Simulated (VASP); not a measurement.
# C in VASP: single point with LDA

Aim: the single point of C with LDA.

Program: VASP 6.6.1. These are calculated values, not measurements. Logs are shortened: lines on timing, memory, paths and dates and some standing lists are left out, and cuts for length are marked.

**1. The cell of the first run**

The cell holds a slab with vacuum, 10 atoms: a = 4.234 Å, b = 8.869 Å, c = 18.839 Å, α = 90.00°, β = 90.00°, γ = 103.81°.

**2. Single point, LDA**

File INCAR:

```
SYSTEM = C
ALGO = Normal ; DIPOL = 0.5 0.5 0.499
EDIFF = 1E-6 ; ENCUT = 520
GGA = CA ; IDIPOL = 3
ISIF = 2 ; ISMEAR = 0
ISYM = 0 ; LASPH = .True.
LCHARG = .True. ; LDIPOL = .True.
LELF = .True. ; LREAL = .False.
LVACPOTAV = .True. ; LVHAR = .True.
LWAVE = .False. ; NBANDS = 31
NELM = 80 ; PREC = Accurate
SIGMA = 0.1
```

File KPOINTS:

```
k-points
0
Gamma
  7 4 1
  0 0 0
```

File POSCAR:

```
C
1.0
    4.2339181129      0.0000000000      0.0000000000
   -2.1169590565      8.6125407578      0.0000000000
    0.0000000000      0.0000000000     18.8394279234
C
10
Direct
    0.1565970929      0.9798608525      0.3715611763
    0.8232637596      0.9798608525      0.3715611763
    0.6465275192      0.9597217051      0.4357805881
    0.3131941859      0.9597217051      0.4357805881
    0.1344317333      0.9395274142      0.4998968464
    0.8050963001      0.9395274607      0.4998967109
    0.6231262405      0.9192172007      0.5642833187
    0.2960938996      0.9192171170      0.5642835726
    0.0961668975      0.9006588100      0.6231002484
    0.8044966410      0.9006591698      0.6230999463
```

Potentials or basis: VASP PAW LDA potentials, release 64 (C).

Command:

```bash
cat potpaw_LDA.64/C/POTCAR > POTCAR
mpirun -np 1 vasp_std > vasp.out
```

OUTCAR:

```text
SYSTEM = C
   EDIFF = 1E-6
   ENCUT = 520
   GGA = CA
   ISIF = 2
   ISMEAR = 0
   ISYM = 0
   LASPH = .True.
   LREAL = .False.
   NELM = 80
   PREC = Accurate

 ion  position               nearest neighbor table
   1  0.157  0.980  0.372-   4 1.41   2 1.41
   2  0.823  0.980  0.372-   3 1.41   1 1.41
   3  0.647  0.960  0.436-   2 1.41   4 1.41   6 1.41
   4  0.313  0.960  0.436-   1 1.41   3 1.41   5 1.41
   5  0.134  0.940  0.500-   6 1.39   4 1.41   8 1.43
   6  0.805  0.940  0.500-   5 1.39   3 1.41   7 1.43
   7  0.623  0.919  0.564-  10 1.38   8 1.38   6 1.43
   8  0.296  0.919  0.564-   9 1.38   7 1.38   5 1.43
   9  0.096  0.901  0.623-  10 1.23   8 1.38
  10  0.804  0.901  0.623-   9 1.23   7 1.38

IMPORTANT INFORMATION: All symmetrisations will be switched off!
NOSYMM: (Re-)initialisation of all symmetry stuff for point group C_1.

----------------------------------------------------------------------------------------

                                     Primitive cell

  volume of cell :     686.9758

  direct lattice vectors                    reciprocal lattice vectors
     4.233918113  0.000000000  0.000000000     0.236187846  0.058054878  0.000000000
    -2.116959056  8.612540758  0.000000000     0.000000000  0.116109755  0.000000000
     0.000000000  0.000000000 18.839427923     0.000000000  0.000000000  0.053080168

  length of vectors
     4.233918113  8.868899253 18.839427923     0.243218148  0.116109755  0.053080168

  position of ions in fractional coordinates (direct lattice)
     0.156597093  0.979860853  0.371561176
     0.823263760  0.979860853  0.371561176
     0.646527519  0.959721705  0.435780588
     0.313194186  0.959721705  0.435780588
     0.134431733  0.939527414  0.499896846
     0.805096300  0.939527461  0.499896711
     0.623126240  0.919217201  0.564283319
     0.296093900  0.919217117  0.564283573
     0.096166897  0.900658810  0.623100248
     0.804496641  0.900659170  0.623099946

  ion indices of the primitive-cell ions
   primitive index   ion index
                 1           1
                 2           2
                 3           3
                 4           4
                 5           5
                 6           6
                 7           7
                 8           8
                 9           9
                10          10

----------------------------------------------------------------------------------------

 KPOINTS: k-points

Automatic generation of k-mesh.
 Grid dimensions read from file:
 generate k-points for:    7    4    1

 Generating k-lattice:

  Cartesian coordinates                     Fractional coordinates (reciprocal lattice)
     0.033741121  0.008293554  0.000000000     0.142857143 -0.000000000  0.000000000
     0.000000000  0.029027439  0.000000000     0.000000000  0.250000000  0.000000000
     0.000000000  0.000000000  0.053080168     0.000000000  0.000000000  1.000000000

  Length of vectors
     0.034745450  0.029027439  0.053080168

  Shift w.r.t. Gamma in fractional coordinates (k-lattice)
     0.000000000  0.000000000  0.000000000

 -----------------------------------------------------------------------------
|                                                                             |
|           W    W    AA    RRRRR   N    N  II  N    N   GGGG   !!!           |
|           W    W   A  A   R    R  NN   N  II  NN   N  G    G  !!!           |
|           W    W  A    A  R    R  N N  N  II  N N  N  G       !!!           |
|           W WW W  AAAAAA  RRRRR   N  N N  II  N  N N  G  GGG   !            |
|           WW  WW  A    A  R   R   N   NN  II  N   NN  G    G                |
|           W    W  A    A  R    R  N    N  II  N    N   GGGG   !!!           |
|                                                                             |
|     Your reciprocal lattice and k-lattice belong to different lattice       |
|     classes:                                                                |
|                                                                             |
|        The reciprocal lattice is base centered orthorhombic,                |
|        whereas your k-lattice is simple monoclinic.                         |
|                                                                             |
|     Results are often still useful ...                                      |
|                                                                             |
 -----------------------------------------------------------------------------

 WARNING: IBZKPT: internal override: KBLOWUP is changed to .FALSE.
      ... skipping the blow-up phase ...

 Subroutine IBZKPT returns following result:
 ===========================================

 Found     15 irreducible k-points:

 Following reciprocal coordinates:
            Coordinates               Weight
  0.000000  0.000000  0.000000      1.000000
  0.142857 -0.000000  0.000000      2.000000
  0.285714 -0.000000  0.000000      2.000000
  0.428571 -0.000000  0.000000      2.000000
  0.000000  0.250000  0.000000      2.000000
  0.142857  0.250000  0.000000      2.000000
  0.285714  0.250000  0.000000      2.000000
  0.428571  0.250000  0.000000      2.000000
 -0.428571  0.250000  0.000000      2.000000
 -0.285714  0.250000  0.000000      2.000000
 -0.142857  0.250000  0.000000      2.000000
  0.000000  0.500000  0.000000      1.000000
  0.142857  0.500000  0.000000      2.000000
  0.285714  0.500000  0.000000      2.000000
  0.428571  0.500000  0.000000      2.000000
   k-points           NKPTS =     15   k-points in BZ     NKDIM =     15   number of bands    NBANDS=     31
   number of dos      NEDOS =    301   number of ions     NIONS =     10
   total plane-waves  NPLWV = 313600
   dimension x,y,z NGX =    32 NGY =   70 NGZ =  140
   dimension x,y,z NGXF=    64 NGYF=  140 NGZF=  280
   ions per type =              10
   NGX,Y,Z   is equivalent  to a cutoff of  12.56, 13.12, 12.35 a.u.
   NGXF,Y,Z  is equivalent  to a cutoff of  25.13, 26.24, 24.71 a.u.
 SYSTEM =  C
   PREC   = accura    normal or accurate (medium, high low for compatibility)
   ISTART =      0    job   : 0-new  1-cont  2-samecut
   ICHARG =      2    charge: 1-file 2-atom 10-const
   ISPIN  =      1    spin polarized calculation?
   LNONCOLLINEAR =      F non collinear calculations
   LSORBIT =      F    spin-orbit coupling
   LASPH  =      T    aspherical Exc in radial PAW
   ENCUT  =  520.0 eV  38.22 Ry    6.18 a.u.   7.87 16.49 35.03*2*pi/ulx,y,z
   NELM   =     80;   NELMIN=  2; NELMDL= -5     # of ELM steps
   EDIFF  = 0.1E-05   stopping-criterion for ELM
   LREAL  =      F    real-space projection
   EDIFFG = 0.1E-04   stopping-criterion for IOM
   NSW    =      0    number of steps for IOM
   IBRION =     -1    ionic relax: 0-MD 1-quasi-New 2-CG
   NFREE  =      0    steps in history (QN), initial steepest desc. (CG)
   ISIF   =      2    stress and relaxation
   ISYM   =      0    0-nonsym 1-usesym 2-fastsym
   POTIM  = 0.5000    time-step for ionic-motion
   TEBEG  =    0.0;   TEEND  =   0.0 temperature during run
   PSTRESS=    0.0 pullay stress
   NELECT =      40.0000    total number of electrons
   NUPDOWN=      -1.0000    fix difference up-down
   EMIN   =  10.00;   EMAX   =-10.00  energy-range for DOS
   EFERMI =   0.00;   METHOD = LEGACY
   ISMEAR =     0;   SIGMA  =   0.10  broadening in eV -4-tet -1-fermi 0-gaus
   EFERMI_NEDOS =   21; number of points for ismear=-14 and -15
   IALGO  =     38    algorithm
   IMIX   =      4    mixing-type and parameters
     AMIX     =   0.40;   BMIX     =  1.00
     AMIX_MAG =   1.60;   BMIX_MAG =  1.00
  volume/ion in A,a.u.               =      68.70       463.59
  Fermi-wavevector in a.u.,A,eV,Ry     =   0.634523  1.199075  5.477978  0.402620
  Thomas-Fermi vector in A             =   1.698548
   LORBIT       =      0    0 simple, 1 ext, 2 COOP (PROOUT), +10 PAW based schemes
   GGA     = CA    functional components
   LHFCALC =     F    Hartree Fock is set to
   AEXX    =    0.0000 exact exchange contribution
   IVDW    =     0    specifies the selected vdW correction
   LEPSILON=     F    determine dielectric tensor
   LRPA    =     F    only Hartree local field effects (RPA)
 non-spin polarized calculation
 Gauss-broadening in eV      SIGMA  =   0.10
  energy-cutoff  :      520.00
  volume of cell :      686.98
 maximum number of plane-waves:     18555
   NGX = 15   NGY = 33   NGZ = 71

 dipolmoment           0.000000      0.000000      0.054004 electrons x Angstroem

 number of electron      40.0000002 magnetization

 dipolmoment           0.000000      0.000000     -0.141565 electrons x Angstroem

 Free energy of the ion-electron system (eV)
  ---------------------------------------------------
  ext. energy  EPLUGINS =         0.00000000
  ---------------------------------------------------
  free energy    TOTEN  =       -90.50502089 eV

  energy without entropy =      -90.48890118  energy(sigma->0) =      -90.49696104

 E-fermi :  -4.6002     XC(G=0):  -2.1525

 val. band max:       -4.6002080846   @ k =   0.4286   0.5000   0.0000
 cond. band min:      -4.6002064258   @ k =   0.4286  -0.0000   0.0000
 fundamental gap:      0.0000016589
 Fermi energy:        -4.6002080091

 k-point     1 :       0.0000    0.0000    0.0000
  band No.  band energies     occupation
      1     -23.1268      2.00000
      2     -21.2763      2.00000
      3     -18.5556      2.00000
      4     -17.7912      2.00000
      5     -17.2533      2.00000
      6     -16.3333      2.00000
[... 23 lines left out ...]
     30       2.0846      0.00000
     31       2.1756      0.00000

 k-point     2 :       0.1429   -0.0000    0.0000
  band No.  band energies     occupation
      1     -23.0088      2.00000
      2     -21.1662      2.00000
      3     -19.0244      2.00000
      4     -18.3669      2.00000
      5     -17.3440      2.00000
      6     -16.0050      2.00000
[... 23 lines left out ...]
     30       2.2674      0.00000
     31       2.3484      0.00000

 k-point     3 :       0.2857   -0.0000    0.0000
  band No.  band energies     occupation
      1     -22.6569      2.00000
      2     -20.8572      2.00000
      3     -20.1734      2.00000
      4     -18.5757      2.00000
      5     -17.9872      2.00000
      6     -15.2624      2.00000
[... 23 lines left out ...]
     30       2.3926      0.00000
     31       2.8082      0.00000

 k-point     4 :       0.4286   -0.0000    0.0000
  band No.  band energies     occupation
      1     -22.0869      2.00000
      2     -21.2402      2.00000
      3     -20.2807      2.00000
      4     -19.3983      2.00000
      5     -17.8047      2.00000
      6     -15.7916      2.00000
[... 329 lines left out ...]
     30       1.8404      0.00000
     31       2.1094      0.00000

 k-point    14 :       0.2857    0.5000    0.0000
  band No.  band energies     occupation
      1     -22.6569      2.00000
      2     -20.8572      2.00000
      3     -20.1734      2.00000
      4     -18.5757      2.00000
      5     -17.9872      2.00000
      6     -15.2624      2.00000
[... 23 lines left out ...]
     30       2.2102      0.00000
     31       2.4522      0.00000

 k-point    15 :       0.4286    0.5000    0.0000
  band No.  band energies     occupation
      1     -22.0869      2.00000
      2     -21.2402      2.00000
      3     -20.2807      2.00000
      4     -19.3983      2.00000
      5     -17.8047      2.00000
      6     -15.7916      2.00000
[... 23 lines left out ...]
     30       2.7409      0.00000
     31       2.9177      0.00000

------------------------ aborting loop because EDIFF is reached ----------------------------------------

  FORCE on cell =-STRESS in cart. coord.  units (eV):
  Direction    XX          YY          ZZ          XY          YZ          ZX
  --------------------------------------------------------------------------------------
  -------------------------------------------------------------------------------------
  Total       -1.1119337     -0.1060312     -2.3402041      0.0000268      0.3210762     -0.0004281
  in kB       -2.5932717     -0.2472878     -5.4578658      0.0000625      0.7488197     -0.0009984
  external PRESSURE =      -2.7661418 kB  Pullay stress =       0.0000000 kB

 VOLUME and BASIS-vectors are now :
 -----------------------------------------------------------------------------
  energy-cutoff  :      520.00
  volume of cell :      686.98
      direct lattice vectors                 reciprocal lattice vectors
     4.233918113  0.000000000  0.000000000     0.236187846  0.058054878  0.000000000
    -2.116959056  8.612540758  0.000000000     0.000000000  0.116109755  0.000000000
     0.000000000  0.000000000 18.839427923     0.000000000  0.000000000  0.053080168

 POSITION                                       TOTAL-FORCE (eV/Angst)
 -----------------------------------------------------------------------------------
     -1.41131      8.43909      7.00000        -6.854553     -0.160805      1.134727
      1.41131      8.43909      7.00000         6.854366     -0.160846      1.134720
      0.70565      8.26564      8.20986        -0.391197      0.171418     -1.207664
     -0.70565      8.26564      8.20986         0.391418      0.171366     -1.207615
     -1.41977      8.09172      9.41777         0.003343     -0.000156     -0.000076
      1.41977      8.09172      9.41777        -0.003241     -0.000135     -0.000102
      0.69232      7.91680     10.63077        -0.015326     -0.001555      0.011245
     -0.69231      7.91679     10.63078         0.015125     -0.001490      0.010929
     -1.49950      7.75696     11.73885         0.075115     -0.008843      0.061940
      1.49951      7.75696     11.73885        -0.075050     -0.008955      0.061897
 -----------------------------------------------------------------------------------
    total drift:                               -0.000100     -0.000172     -0.000129

  FREE ENERGIE OF THE ION-ELECTRON SYSTEM (eV)
  ---------------------------------------------------
  free  energy   TOTEN  =       -90.5050208871 eV

  energy  without entropy=      -90.4889011847  energy(sigma->0) =      -90.49696104

 vacuum level on the upper side and lower side of the slab         0.999         1.701
```

It took 4.7 min on 1 thread of AMD EPYC 9R45 (Zen 5), shared host; peak memory 0.55 GiB.

Results:

- Free energy: -90.5050 eV
- Largest force: 6.950 eV/Å
- Band gap on the k mesh: zero (band 20 reaches -4.17 eV, above the bottom of band 21 at -4.60 eV)

Forces in eV/Å, atoms in the order of the input:
```
C   -6.855 -0.161  1.135
C    6.854 -0.161  1.135
C   -0.391  0.171 -1.208
C    0.391  0.171 -1.208
C    0.003  0.000  0.000
C   -0.003  0.000  0.000
C   -0.015 -0.002  0.011
C    0.015 -0.001  0.011
C    0.075 -0.009  0.062
C   -0.075 -0.009  0.062
```
